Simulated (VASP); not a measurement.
# LaAs (Fm-3m) in VASP: a series of runs, part 2 of 2

VASP 6.6.1.

### Step 3. Electric field gradients, PBEsol (volume scaled by 0.99)

INCAR reads:

```
SYSTEM = LaAs
PREC = Accurate
ENCUT = 520
EDIFF = 1E-8
ISMEAR = -1
SIGMA = 0.05
LREAL = .FALSE.
LASPH = .TRUE.
NELM = 80
ALGO = Normal
ISIF = 2
LWAVE = .FALSE.
LCHARG = .FALSE.
GGA = PS
LEFG = .TRUE.
NBANDS = 15
```

KPOINTS reads:

```
Automatic mesh
0
G
  12 12 12
  0 0 0
```

POSCAR reads:

```
LaAs
1.0
    0.0000000000      3.0522574486      3.0522574486
    3.0522574486      0.0000000000      3.0522574486
    3.0522574486      3.0522574486      0.0000000000
La As
1 1
Direct
    0.0000000000      0.0000000000      0.0000000000
    0.5000000000      0.5000000000      0.5000000000
```

Potentials or basis: VASP PAW PBE potentials, release 64 (La, As).

Started as:

```sh
$ cat potpaw_PBE.64/La/POTCAR potpaw_PBE.64/As/POTCAR > POTCAR
$ mpirun -np 1 vasp_std > vasp.out
```

OUTCAR:

```text
SYSTEM = LaAs
   PREC = Accurate
   ENCUT = 520
   EDIFF = 1E-8
   ISMEAR = -1
   LREAL = .FALSE.
   LASPH = .TRUE.
   NELM = 80
   ISIF = 2
   GGA = PS

 ion  position               nearest neighbor table
   1  0.000  0.000  0.000-   2 3.05   2 3.05   2 3.05   2 3.05   2 3.05   2 3.05
   2  0.500  0.500  0.500-   1 3.05   1 3.05   1 3.05   1 3.05   1 3.05   1 3.05

  LATTYP: Found a face centered cubic cell.
 ALAT       =     6.1045148972

  Lattice vectors:

 A1 = (   0.0000000000,   3.0522574486,   3.0522574486)
 A2 = (   3.0522574486,   0.0000000000,   3.0522574486)
 A3 = (   3.0522574486,   3.0522574486,   0.0000000000)

Analysis of symmetry for initial positions (statically):
=====================================================================
 Subroutine PRICEL returns:
 Original cell was already a primitive cell.

 Routine SETGRP: Setting up the symmetry group for a
 face centered cubic supercell.

 Subroutine GETGRP returns: Found 48 space group operations
 (whereof 48 operations were pure point group operations)
 out of a pool of 48 trial point group operations.

The static configuration has the point symmetry O_h .

Analysis of symmetry for dynamics (positions and initial velocities):
=====================================================================
 Subroutine PRICEL returns:
 Original cell was already a primitive cell.

 Routine SETGRP: Setting up the symmetry group for a
 face centered cubic supercell.

 Subroutine GETGRP returns: Found 48 space group operations
 (whereof 48 operations were pure point group operations)
 out of a pool of 48 trial point group operations.

The dynamic configuration has the point symmetry O_h .
[... 165 lines left out ...]
     11       7.6781      0.00000
     12       8.5854      0.00000
     13       8.6169      0.00000
     14       8.6169      0.00000
[... 401 lines left out ...]
      2     -10.0160      2.00000
      3      -9.5678      2.00000
      4      -9.4842      2.00000
      5      -2.6668      2.00000
      6       3.2167      2.00000
      7       4.4619      2.00000
      8       4.5803      2.00000
      9       8.3627      0.00000
     10       8.6319      0.00000
     11       8.7197      0.00000
     12       8.9798      0.00000
     13       9.0231      0.00000
     14       9.0976      0.00000
     15       9.1422      0.00000

 [... further k-points ...]
[... 5 lines left out ...]
  --------------------------------------------------------------------------------------
  -------------------------------------------------------------------------------------
  Total        0.0772068      0.0772068      0.0772068     -0.0000000      0.0000000      0.0000000
  in kB        2.1750680      2.1750680      2.1750680     -0.0000000      0.0000000      0.0000000
  external PRESSURE =       2.1750680 kB  Pullay stress =       0.0000000 kB

 VOLUME and BASIS-vectors are now :
 -----------------------------------------------------------------------------
  energy-cutoff  :      520.00
  volume of cell :       56.87
      direct lattice vectors                 reciprocal lattice vectors
     0.000000000  3.052257449  3.052257449    -0.163813180  0.163813180  0.163813180
     3.052257449  0.000000000  3.052257449     0.163813180 -0.163813180  0.163813180
     3.052257449  3.052257449  0.000000000     0.163813180  0.163813180 -0.163813180

 POSITION                                       TOTAL-FORCE (eV/Angst)
 -----------------------------------------------------------------------------------
      0.00000      0.00000      0.00000        -0.000000     -0.000000     -0.000000
      3.05226      3.05226      3.05226         0.000000      0.000000      0.000000
 -----------------------------------------------------------------------------------
    total drift:                                0.000000     -0.000000     -0.000000

  FREE ENERGIE OF THE ION-ELECTRON SYSTEM (eV)
  ---------------------------------------------------
  free  energy   TOTEN  =       -13.5350676959 eV

  energy  without entropy=      -13.5335676551  energy(sigma->0) =      -13.53431768

 Electric field gradients (V/A^2)
---------------------------------------------------------------------
 ion       V_xx      V_yy      V_zz      V_xy      V_xz      V_yz
---------------------------------------------------------------------
   1       0.000    -0.000    -0.000    -0.000    -0.000    -0.000
   2       0.000     0.000    -0.000     0.000     0.000     0.000
---------------------------------------------------------------------

 Electric field gradients after diagonalization (V/A^2)
 (convention: |V_zz| > |V_xx| > |V_yy|)
----------------------------------------------------------------------
 ion       V_xx      V_yy      V_zz     asymmetry (V_yy - V_xx)/ V_zz
----------------------------------------------------------------------
   1       0.000     0.000    -0.000       0.000
   2      -0.000    -0.000     0.001       0.000
----------------------------------------------------------------------

           NMR quadrupolar parameters

 Cq : quadrupolar parameter    Cq=e*Q*V_zz/h
 eta: asymmetry parameters     (V_yy - V_xx)/ V_zz
 Q  : nuclear electric quadrupole moment in mb (millibarn)
----------------------------------------------------------------------
 ion       Cq(MHz)       eta       Q (mb)
----------------------------------------------------------------------
   1      -0.000       0.000       1.000
   2       0.000       0.000       1.000
----------------------------------------------------------------------
```

Wall time 91 s (1 thread of AMD EPYC 9R45 (Zen 5), shared host); peak memory 0.2 GiB.

Results:

| Quantity | Value |
| --- | --- |
| Free energy | -13.5351 eV |
| Pressure | 0.2 GPa |
| Band gap on the k mesh | zero (band 8 reaches 6.20 eV, above the bottom of band 9 at 5.90 eV) |

Caveat: the cell differs from its parent crystal (volume scaled by 0.99); without QUAD_EFG the Cq values of the log hold for a quadrupole moment of 1 mb, not for the nuclei; the PAW data sets were made with another functional, which shifts forces and pressure a little; spin-orbit coupling is left out, which moves the levels of the heavy elements.

### Step 4. Electric field gradients, PBEsol

This run uses another cell than the first one, of 28.72 Å³/atom, 1.020 times its volume.

INCAR reads:

```
SYSTEM = LaAs
PREC = Accurate ; ENCUT = 520
EDIFF = 1E-8 ; ISMEAR = -1
SIGMA = 0.05 ; LREAL = .FALSE.
LASPH = .TRUE. ; NELM = 80
ALGO = Normal ; ISIF = 2
LWAVE = .FALSE. ; LCHARG = .FALSE.
GGA = PS ; LEFG = .TRUE.
NBANDS = 15
```

KPOINTS reads:

```
regular mesh
0
G
  12 12 12
  0 0 0
```

POSCAR reads:

```
LaAs
1.0
    0.0000000000      3.0625000000      3.0625000000
    3.0625000000      0.0000000000      3.0625000000
    3.0625000000      3.0625000000      0.0000000000
La As
1 1
Direct
    0.0000000000      0.0000000000      0.0000000000
    0.5000000000      0.5000000000      0.5000000000
```

Potentials or basis: VASP PAW PBE potentials, release 64 (La, As).

Started as:

```sh
$ cat potpaw_PBE.64/La/POTCAR potpaw_PBE.64/As/POTCAR > POTCAR
$ mpirun -np 1 vasp_std > vasp.out
```

OUTCAR:

```text
SYSTEM = LaAs
   PREC = Accurate
   ENCUT = 520
   EDIFF = 1E-8
   ISMEAR = -1
   LREAL = .FALSE.
   LASPH = .TRUE.
   NELM = 80
   ISIF = 2
   GGA = PS

 ion  position               nearest neighbor table
   1  0.000  0.000  0.000-   2 3.06   2 3.06   2 3.06   2 3.06   2 3.06   2 3.06
   2  0.500  0.500  0.500-   1 3.06   1 3.06   1 3.06   1 3.06   1 3.06   1 3.06

  LATTYP: Found a face centered cubic cell.
 ALAT       =     6.1250000000

  Lattice vectors:

 A1 = (   0.0000000000,   3.0625000000,   3.0625000000)
 A2 = (   3.0625000000,   0.0000000000,   3.0625000000)
 A3 = (   3.0625000000,   3.0625000000,   0.0000000000)

Analysis of symmetry for initial positions (statically):
=====================================================================
 Subroutine PRICEL returns:
 Original cell was already a primitive cell.

 Routine SETGRP: Setting up the symmetry group for a
 face centered cubic supercell.

 Subroutine GETGRP returns: Found 48 space group operations
 (whereof 48 operations were pure point group operations)
 out of a pool of 48 trial point group operations.

The static configuration has the point symmetry O_h .

Analysis of symmetry for dynamics (positions and initial velocities):
=====================================================================
 Subroutine PRICEL returns:
 Original cell was already a primitive cell.

 Routine SETGRP: Setting up the symmetry group for a
 face centered cubic supercell.

 Subroutine GETGRP returns: Found 48 space group operations
 (whereof 48 operations were pure point group operations)
 out of a pool of 48 trial point group operations.

The dynamic configuration has the point symmetry O_h .
[... 165 lines left out ...]
     11       7.5901      0.00000
     12       8.4679      0.00000
     13       8.5138      0.00000
     14       8.5138      0.00000
[... 401 lines left out ...]
      2     -10.1155      2.00000
      3      -9.6860      2.00000
      4      -9.6059      2.00000
      5      -2.7619      2.00000
      6       3.1485      2.00000
      7       4.3910      2.00000
      8       4.5014      2.00000
      9       8.2537      0.00000
     10       8.5138      0.00000
     11       8.5989      0.00000
     12       8.8505      0.00000
     13       8.8925      0.00000
     14       8.9645      0.00000
     15       9.0086      0.00000

 [... further k-points ...]
[... 5 lines left out ...]
  --------------------------------------------------------------------------------------
  -------------------------------------------------------------------------------------
  Total       -0.1767639     -0.1767639     -0.1767639      0.0000000      0.0000000      0.0000000
  in kB       -4.9299875     -4.9299875     -4.9299875      0.0000000      0.0000000      0.0000000
  external PRESSURE =      -4.9299875 kB  Pullay stress =       0.0000000 kB

 VOLUME and BASIS-vectors are now :
 -----------------------------------------------------------------------------
  energy-cutoff  :      520.00
  volume of cell :       57.45
      direct lattice vectors                 reciprocal lattice vectors
     0.000000000  3.062500000  3.062500000    -0.163265306  0.163265306  0.163265306
     3.062500000  0.000000000  3.062500000     0.163265306 -0.163265306  0.163265306
     3.062500000  3.062500000  0.000000000     0.163265306  0.163265306 -0.163265306

 POSITION                                       TOTAL-FORCE (eV/Angst)
 -----------------------------------------------------------------------------------
      0.00000      0.00000      0.00000         0.000000      0.000000      0.000000
      3.06250      3.06250      3.06250        -0.000000     -0.000000      0.000000
 -----------------------------------------------------------------------------------
    total drift:                                0.000000     -0.000000     -0.000000

  FREE ENERGIE OF THE ION-ELECTRON SYSTEM (eV)
  ---------------------------------------------------
  free  energy   TOTEN  =       -13.5346024772 eV

  energy  without entropy=      -13.5331544394  energy(sigma->0) =      -13.53387846

 Electric field gradients (V/A^2)
---------------------------------------------------------------------
 ion       V_xx      V_yy      V_zz      V_xy      V_xz      V_yz
---------------------------------------------------------------------
   1      -0.000     0.000    -0.000    -0.000    -0.000    -0.000
   2      -0.000    -0.000    -0.000     0.000     0.000     0.000
---------------------------------------------------------------------

 Electric field gradients after diagonalization (V/A^2)
 (convention: |V_zz| > |V_xx| > |V_yy|)
----------------------------------------------------------------------
 ion       V_xx      V_yy      V_zz     asymmetry (V_yy - V_xx)/ V_zz
----------------------------------------------------------------------
   1       0.000     0.000    -0.000       0.000
   2      -0.000    -0.000     0.001       0.000
----------------------------------------------------------------------

           NMR quadrupolar parameters

 Cq : quadrupolar parameter    Cq=e*Q*V_zz/h
 eta: asymmetry parameters     (V_yy - V_xx)/ V_zz
 Q  : nuclear electric quadrupole moment in mb (millibarn)
----------------------------------------------------------------------
 ion       Cq(MHz)       eta       Q (mb)
----------------------------------------------------------------------
   1      -0.000       0.000       1.000
   2       0.000       0.000       1.000
----------------------------------------------------------------------
```

OSZICAR:

```text
N       E                     dE             d eps       ncg     rms          rms(c)
DAV:   1     0.130407556537E+03    0.13041E+03   -0.57080E+03  2168   0.135E+03
DAV:   2    -0.293785557262E-01   -0.13044E+03   -0.11870E+03  2696   0.197E+02
[... 11 lines left out ...]
DAV:  14    -0.135346023701E+02   -0.12371E-05   -0.14801E-05  3640   0.287E-02    0.451E-03
DAV:  15    -0.135346022741E+02    0.95975E-07   -0.25750E-06  3369   0.103E-02    0.381E-03
DAV:  16    -0.135346025652E+02   -0.29115E-06   -0.15200E-06  3573   0.115E-02    0.100E-03
DAV:  17    -0.135346025933E+02   -0.28025E-07   -0.14843E-07  3760   0.255E-03    0.136E-03
DAV:  18    -0.135346025006E+02    0.92607E-07   -0.62671E-08  3644   0.221E-03    0.367E-04
DAV:  19    -0.135346024772E+02    0.23498E-07   -0.17669E-09  1360   0.448E-04    0.824E-05
DAV:  20    -0.135346024772E+02   -0.49567E-10   -0.10488E-09  1164   0.318E-04
   1 F= -.13534602E+02 E0= -.13533878E+02  d E =-.144804E-02
```

stdout:

```text
POSCAR found type information on POSCAR LaAs
 POSCAR found :  2 types and       2 ions
 scaLAPACK will be used
 -----------------------------------------------------------------------------
|                                                                             |
|                                                                             |
|     You enforced a specific xc type in the INCAR file but a different       |
|     I HOPE YOU KNOW WHAT YOU ARE DOING!                                     |
|                                                                             |
 -----------------------------------------------------------------------------

 LDA part: xc-table for (Slater+PW92), standard interpolation
 POSCAR, INCAR and KPOINTS ok, starting setup
 FFT: planning ... GRIDC
 FFT: planning ... GRID_SOFT
 FFT: planning ... GRID
 WAVECAR not read
 entering main loop
ion   1

ion   2
```

Run time: 89 s. Hardware: 1 thread of AMD EPYC 9R45 (Zen 5), shared host; peak memory 0.19 GiB.

What came out:

- Free energy: -13.5346 eV
- Pressure: -0.5 GPa
- Band gap on the k mesh: zero (band 8 reaches 6.11 eV, above the bottom of band 9 at 5.81 eV)

Caveat: without QUAD_EFG the Cq values of the log hold for a quadrupole moment of 1 mb, not for the nuclei; the PAW data sets were made with another functional, which shifts forces and pressure a little; spin-orbit coupling is left out, which moves the levels of the heavy elements.

### Step 5. Overview

| cell | gap on the mesh (eV) | pressure (GPa) |
| --- | --- | --- |
| a = 4.302 Å, angles 60.0°, 2 atoms | none | 1.0 |
| a = 4.317 Å, angles 60.0°, 2 atoms | none | 0.2 |
| a = 4.331 Å, angles 60.0°, 2 atoms | none | -0.5 |

Alike in all rows: task electric field gradients; level PBEsol; potentials or basis VASP PAW PBE potentials, release 64 (La, As); no spin polarisation; k mesh 12 × 12 × 12; cutoff (eV) 520; smearing fermi-dirac 0.05 eV.

Caveats: the PAW data sets were made with another functional, which shifts forces and pressure a little; spin-orbit coupling is left out, which moves the levels of the heavy elements.

Total energies depend on the potentials used, so only differences within one code and one set of settings carry meaning.
